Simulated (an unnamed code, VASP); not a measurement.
# C (Diamond): VASP beside the unnamed code, part 2 of 2

Aim: how closely do two programs agree when they are given the same cell, functional and k mesh? The cell is taken from a series of runs on this material, whose earlier steps may have relaxed, scaled, displaced or heated it; both programs get it as it stands.

VASP 6.6.1 and the unnamed code.

So far: The structure; VASP: zone-centre phonons, PBE.

### Step 3. The unnamed code: zone-centre phonons, PBE

Level of this step: the unnamed code beside VASP: Kohn-Sham DFT, plane waves, PBE (unnamed code).

The unnamed code runs on its PAW soft_1 files.

The same cell, functional and mesh now go to the unnamed code, which takes its cutoff from its data sets.

File input.yaml:

```yaml
crystal:
  lattice:
    - [0.0, 1.7799109273, 1.8572471522]
    - [1.7799109273, 0.0, 1.8572471522]
    - [1.7799109273, 1.7799109273, 0.0]
  atoms:
    - { symbol: C, position: [0.5, 0.5, 0.5] }
    - { symbol: C, position: [0.75, 0.75, 0.75] }
kpoints:
  mp_grid: { grid: [12, 12, 12] }
hamiltonian:
  xc: pbe
  pseudopotentials: { kind: paw, paw: { folder: soft_1 } }
scf:
  occupations: { method: fixed }
output:
  eigenvalues: true
phonons:
  method: dfpt
  dielectric: true
  rigid_motions: translations
```

Command:

```bash
> dft run input.yaml --threads 4 --pin off --max-ram 10240MiB --backend cpu --events-out ev --progress --plain --runs-dir out
```

Numbers of over 12 decimals in the logs are rounded to 6 here.

What it wrote:

```text
Engine: dft, x86_64-unknown-linux-gnu
Pseudopotentials: kind: paw
Pseudopotential: C, paw, valence charge 4, recommended cutoff 420 eV (normal), soft_1/C.paw
Functional definition: PBE
  parameter kappa = 0.804
  parameter beta = 0.066725
  exchange = pbe_x(kappa = kappa, mu = beta*pi^2/3)
  correlation = pbe_c(beta = beta)
Crystal: 2 atoms, lattice volume = 11.768 Å³
Basis set: ecut = 420 eV, 247 PW (Γ), exchange–correlation on 40×40×40 points (8 copies of the dense FFT grid, shifted against one another)
Bands: 8, of which v1, the nominal top of the filled ones, is band 4 counted from 1 (3 counted from 0)
Symmetry: 16 space group operations
k-points: 868 of 1728 (irreducible under 1 space group operation, time reversal used)
Non-local potential: C, projectors of the file, l = 0: 2, l = 1: 2, l = 2: 1
PAW form: soft (Blöchl's): semilocal exchange-correlation on the pseudo side does not see the compensation charge
PAW one-centre angular grid: C, 110 points (default); XC on 64 Gauss nodes
Initial density: superposition of atomic densities (chi_scale 0.1, normalization cell)
Initial wavefunctions: pseudopotential atomic-orbital guess
Functional: x = pbe(κ = 0.804, μ = 0.219515), c = pbe(β = 0.066725)
SCF iter   1: F=—  HF=-502.050460 eV  |F-HF|=—  |Δ(HF+E_count)|=         —  Δρ=1.30e-1  dr2=1.41e0  ethr=3.10e-3  ⟨swp⟩=3.9  Hψ=39734  notcnv=0  defer=1579
preconditioner: auto → none  [insulator: Δε(μ)=4.139 eV  Ē_g=19.051 eV  n_scr=0 (ndim 8)  ℏωp=30.6 eV  f_vac=0.000  ε∞_Penn≈3.6]
SCF iter   2: F=—  HF=-501.603368 eV  |F-HF|=—  |Δ(HF+E_count)|=   4.47e-1  Δρ=5.28e-2  dr2=2.02e-1  ethr=3.10e-3  ⟨swp⟩=2.9  Hψ=18852  notcnv=0  defer=1508
SCF iter   3: F=—  HF=-501.557543 eV  |F-HF|=—  |Δ(HF+E_count)|=   4.58e-2  Δρ=5.73e-3  dr2=1.26e-3  ethr=2.52e-3  ⟨swp⟩=3.0  Hψ=12231  notcnv=0  defer=1653
SCF iter   4: F=—  HF=-501.558010 eV  |F-HF|=—  |Δ(HF+E_count)|=   4.67e-4  Δρ=2.49e-4  dr2=2.93e-6  ethr=1.58e-5  ⟨swp⟩=2.9  Hψ=10760  notcnv=0  defer=1734
SCF iter   5: F=—  HF=-501.558013 eV  |F-HF|=—  |Δ(HF+E_count)|=   2.57e-6  Δρ=3.58e-5  dr2=3.68e-8  ethr=3.66e-8  ⟨swp⟩=2.0  Hψ=10392  notcnv=0  defer=448
SCF iter   6: F=—  HF=-501.558013 eV  |F-HF|=—  |Δ(HF+E_count)|=   8.79e-8  Δρ=3.66e-6  dr2=5.81e-10  ethr=4.60e-10  ⟨swp⟩=2.1  Hψ=10190  notcnv=0  defer=28
SCF iter   7: F=-501.558013 eV  HF=-501.558013 eV  |F-HF|=5.68e-14  |Δ(HF+E_count)|=  8.96e-11  Δρ=5.29e-7  dr2=1.36e-11  ethr=1.25e-12  ⟨swp⟩=6.7  Hψ=35425  notcnv=0
SCF 1 converged in 7 iterations: F = -501.558013 eV  dr2 = 1.36e-11
  greatest PAW one-centre occupation: 0.641 electrons in one spin orbital (limit 2), on the C atom at site 1 (counted from 0), in its partial waves of l = 0
NSCF: frozen V_eff on 3 k-points
DFPT response loops at Γ: preconditioner auto → none (the input reference at scf.mixing.eps_inf says where Resta's filter doesn't serve); β = 0.50; Broyden in place of MSR1
── the response to a field inside a basis, on 12×12×12 k-points: an SCF that follows is theirs, and a resumed run solves both again ──
Bands: 5, of which v1, the nominal top of the filled ones, is band 4 counted from 1 (3 counted from 0)
k-points: 468 of 1728 (irreducible under 4 space group operations)
Initial density: handed on by an earlier stage of this run
Initial wavefunctions: pseudopotential atomic-orbital guess (no wavefunctions were taken with the density)
Eigensolver: Dense (468 Hₖ)
SCF iter   1: F=—  HF=-501.560045 eV  |F-HF|=—  |Δ(HF+E_count)|=         —  Δρ=4.14e-4  dr2=2.58e-6  ethr=1.00e-1
preconditioner: auto → none  [insulator: Δε(μ)=3.741 eV  Ē_g=15.577 eV  n_scr=0 (ndim 8)  ℏωp=30.6 eV  f_vac=0.000  ε∞_Penn≈4.9]
SCF iter   2: F=—  HF=-501.560049 eV  |F-HF|=—  |Δ(HF+E_count)|=   4.01e-6  Δρ=2.09e-4  dr2=6.22e-7  ethr=3.22e-8
SCF iter   3: F=-501.560050 eV  HF=-501.560050 eV  |F-HF|=2.93e-9  |Δ(HF+E_count)|=   1.53e-6  Δρ=8.95e-6  dr2=1.50e-9  ethr=7.78e-9
SCF 1 converged in 3 iterations: F = -501.560050 eV  dr2 = 1.50e-9
DFPT response loops at Γ: mixed as the last ones told, above
SCF converged after 7 iterations
Free energy (F): -501.558013 eV
Harris-Foulkes:  -501.558013 eV  (|F-HF|=5.68e-14)
Internal energy: -501.558013 eV  (E = F + TS)
E sigma→0 (E₀):  -501.558013 eV
Fermi energy:    12.912737 eV
--- Per-component energies (eV) ---
  E_band       = 31.548211
  E_kinetic    = 177.282401
  E_local      = -113.028575  (includes V_loc(G=0)·N_el)
  E_nonlocal   = 45.564809
  E_hartree    = 26.918547
  E_xc         = -94.780100
  E_vxc        = -117.006761  (∫ρ·V_xc dr)
  E_paw        = -199.690594  (= ΣΔE_a)
  E_vpaw       = -15.100775  (= ΣTr[D̂ρ^β])
  E_aug_tail   = 0.000041  (compensation charges beyond the density's cutoff)
  E_ewald      = -343.824542
  E_smearing   = -0.000000  (= −TS)
  E_closure    = 0.000000  (closes the sum)
  Σ components = -501.558013   (vs F -501.558013, Δ=0.00e0)
--- Band table (eV; the first three rows and the last of 868) ---
  k-point 0: bands = ["-8.3046", "12.2567", "12.9127", "12.9127", "18.0302", "18.0302", "18.5476", "25.0848"]
  k-point 1: bands = ["-8.1168", "11.4137", "12.2499", "12.6136", "18.4457", "18.5050", "19.1250", "25.2798"]
  k-point 2: bands = ["-7.5560", "9.0304", "11.4669", "11.9685", "19.2777", "19.3661", "20.1648", "25.8506"]
  k-point 867: bands = ["-2.7238", "-0.2830", "9.6062", "10.3636", "20.1668", "21.1633", "21.6973", "28.0287"]
--- Phonons (Γ-DFPT): 2 representative perturbations + reference, on 868 of 1728 k-points (Σ response iterations 6) ---
  k mesh reduced under 1 symmetry operation, with k and −k counted as one. Each operation leaves every solved perturbation unchanged. A smaller set is not considered because the run solves the response to a homogeneous field
  ASR residual: 3.944e-5 → 0.000e0 eV/Å²; symmetrization residual: 5.697e-7 eV/Å²
  ASR residual per site (eV/Å²): 3.94e-5 3.94e-5
  Γ frequencies (cm⁻¹): 0.00 0.00 0.00 1222.18 1255.52 1255.52
  ε∞ (high-frequency dielectric tensor):
        5.754786     0.000000     0.000000
        0.000000     5.754786     0.000000
        0.000000     0.000000     6.261702
  ε⁰ (static dielectric tensor: ions relaxed, cell fixed):
        5.754786     0.000000     0.000000
        0.000000     5.754786     0.000000
        0.000000     0.000000     6.261702
  ε⁰ − ε∞ (ionic part):
        0.000000     0.000000     0.000000
        0.000000     0.000000     0.000000
        0.000000     0.000000     0.000000
  softest optical mode at Γ: 1222.18 cm⁻¹; the repairs (sum rule, projections) moved no ω² at Γ by more than (0.99 cm⁻¹)²
  Born effective charges Z* (e; rows j = field, columns β = displacement):
    site 0:
         0.00000    0.00000    0.00000
         0.00000    0.00000    0.00000
         0.00000    0.00000    0.00000
    site 1:
         0.00000    0.00000    0.00000
         0.00000    0.00000    0.00000
         0.00000    0.00000    0.00000
  Z* charge neutrality: 6.621e-4 e pre-enforcement
  solved inside a basis spanned on kpoints, on 12×12×12 k-points, its susceptibility summed on 16×16×16: ε∞ is read to err by 1.7e-2, Z* by 4.5e-3 e (field_mesh: kpoints solves on kpoints)
  optical modes at Γ without the LO–TO term, one row a degenerate level:
      ω (cm⁻¹)  modes    IR ((D/Å)²/amu)
       1222.18      1             0.0000
       1255.52      2             0.0000
  optical modes at Γ + LO–TO along q̂ = [1.0000, 0.0000, 0.0000]:
      ω (cm⁻¹)  modes    IR ((D/Å)²/amu)
       1222.18      1             0.0000
       1255.52      2             0.0000
  optical modes at Γ + LO–TO along q̂ = [0.0000, 1.0000, 0.0000]:
      ω (cm⁻¹)  modes    IR ((D/Å)²/amu)
       1222.18      1             0.0000
       1255.52      2             0.0000
  optical modes at Γ + LO–TO along q̂ = [0.0000, 0.0000, 1.0000]:
      ω (cm⁻¹)  modes    IR ((D/Å)²/amu)
       1222.18      1             0.0000
       1255.52      2             0.0000
```

The job ended after 36 s (4 threads of Intel Xeon at 2.50GHz (Skylake/Cascade Lake), shared host; peak memory 0.77 GiB).

In the SCF lines HF is the Harris–Foulkes energy and dr2 the Hartree energy of the density residual, in eV; the loop may stop once dr2 is under the threshold and the program's other checks hold. Hψ counts applications of the Hamiltonian.

### Step 4. Differences

Known differences besides the potentials themselves: fixed occupations in the unnamed code, narrow Gaussian smearing in VASP; VASP's response is taken on the typed mesh, the unnamed code refines its own for the field response alone; the cutoff is 420 eV in the unnamed code and 600 eV in VASP. Total energies have different zeros and are not compared.

Both answers:

```csv
quantity,unnamed code,VASP,difference
ε∞ xx,5.75,5.76,-0.09 %
ε∞ yy,5.75,5.76,-0.09 %
ε∞ zz,6.26,6.27,-0.09 %
Born charge of C1 (mean of the diagonal) (e),0.00,0.00,0.00
optical mode 1 (cm⁻¹),1222.2,1227.1,-0.40 %
optical mode 2 to 3 (cm⁻¹),1255.5,1259.7,-0.33 %
```

Modes are paired by rising frequency, not by their patterns, so a pair may set unlike modes beside each other; they are those without the splitting of longitudinal modes.

### Step 5. Results

| Quantity | Value |
| --- | --- |
| r.m.s. difference of the optical zone-centre modes, each program's sorted by frequency (zone-centre phonons, PBE) | 4.5 cm⁻¹ |

The r.m.s. difference of the optical zone-centre modes, each program's sorted by frequency is 4.5 cm⁻¹ (zone-centre phonons, PBE). How closely two codes agree says nothing of how well the functional describes the real material.

[Lines on the potential files, build, host, timing and source positions are cut from VASP's logs without a mark.]

[Logs are printed without paths, hosts, clocks, repeated set-up lines and the standing remarks that a program may print on its own settings, such as how far it seeks lower states.]

[Hosts, paths, dates, database ids (printed as entryN), source tags and the programs' standing remarks are cut or masked in the printed files.]

[VASP runs that did not converge can be left out without a line of their own.]
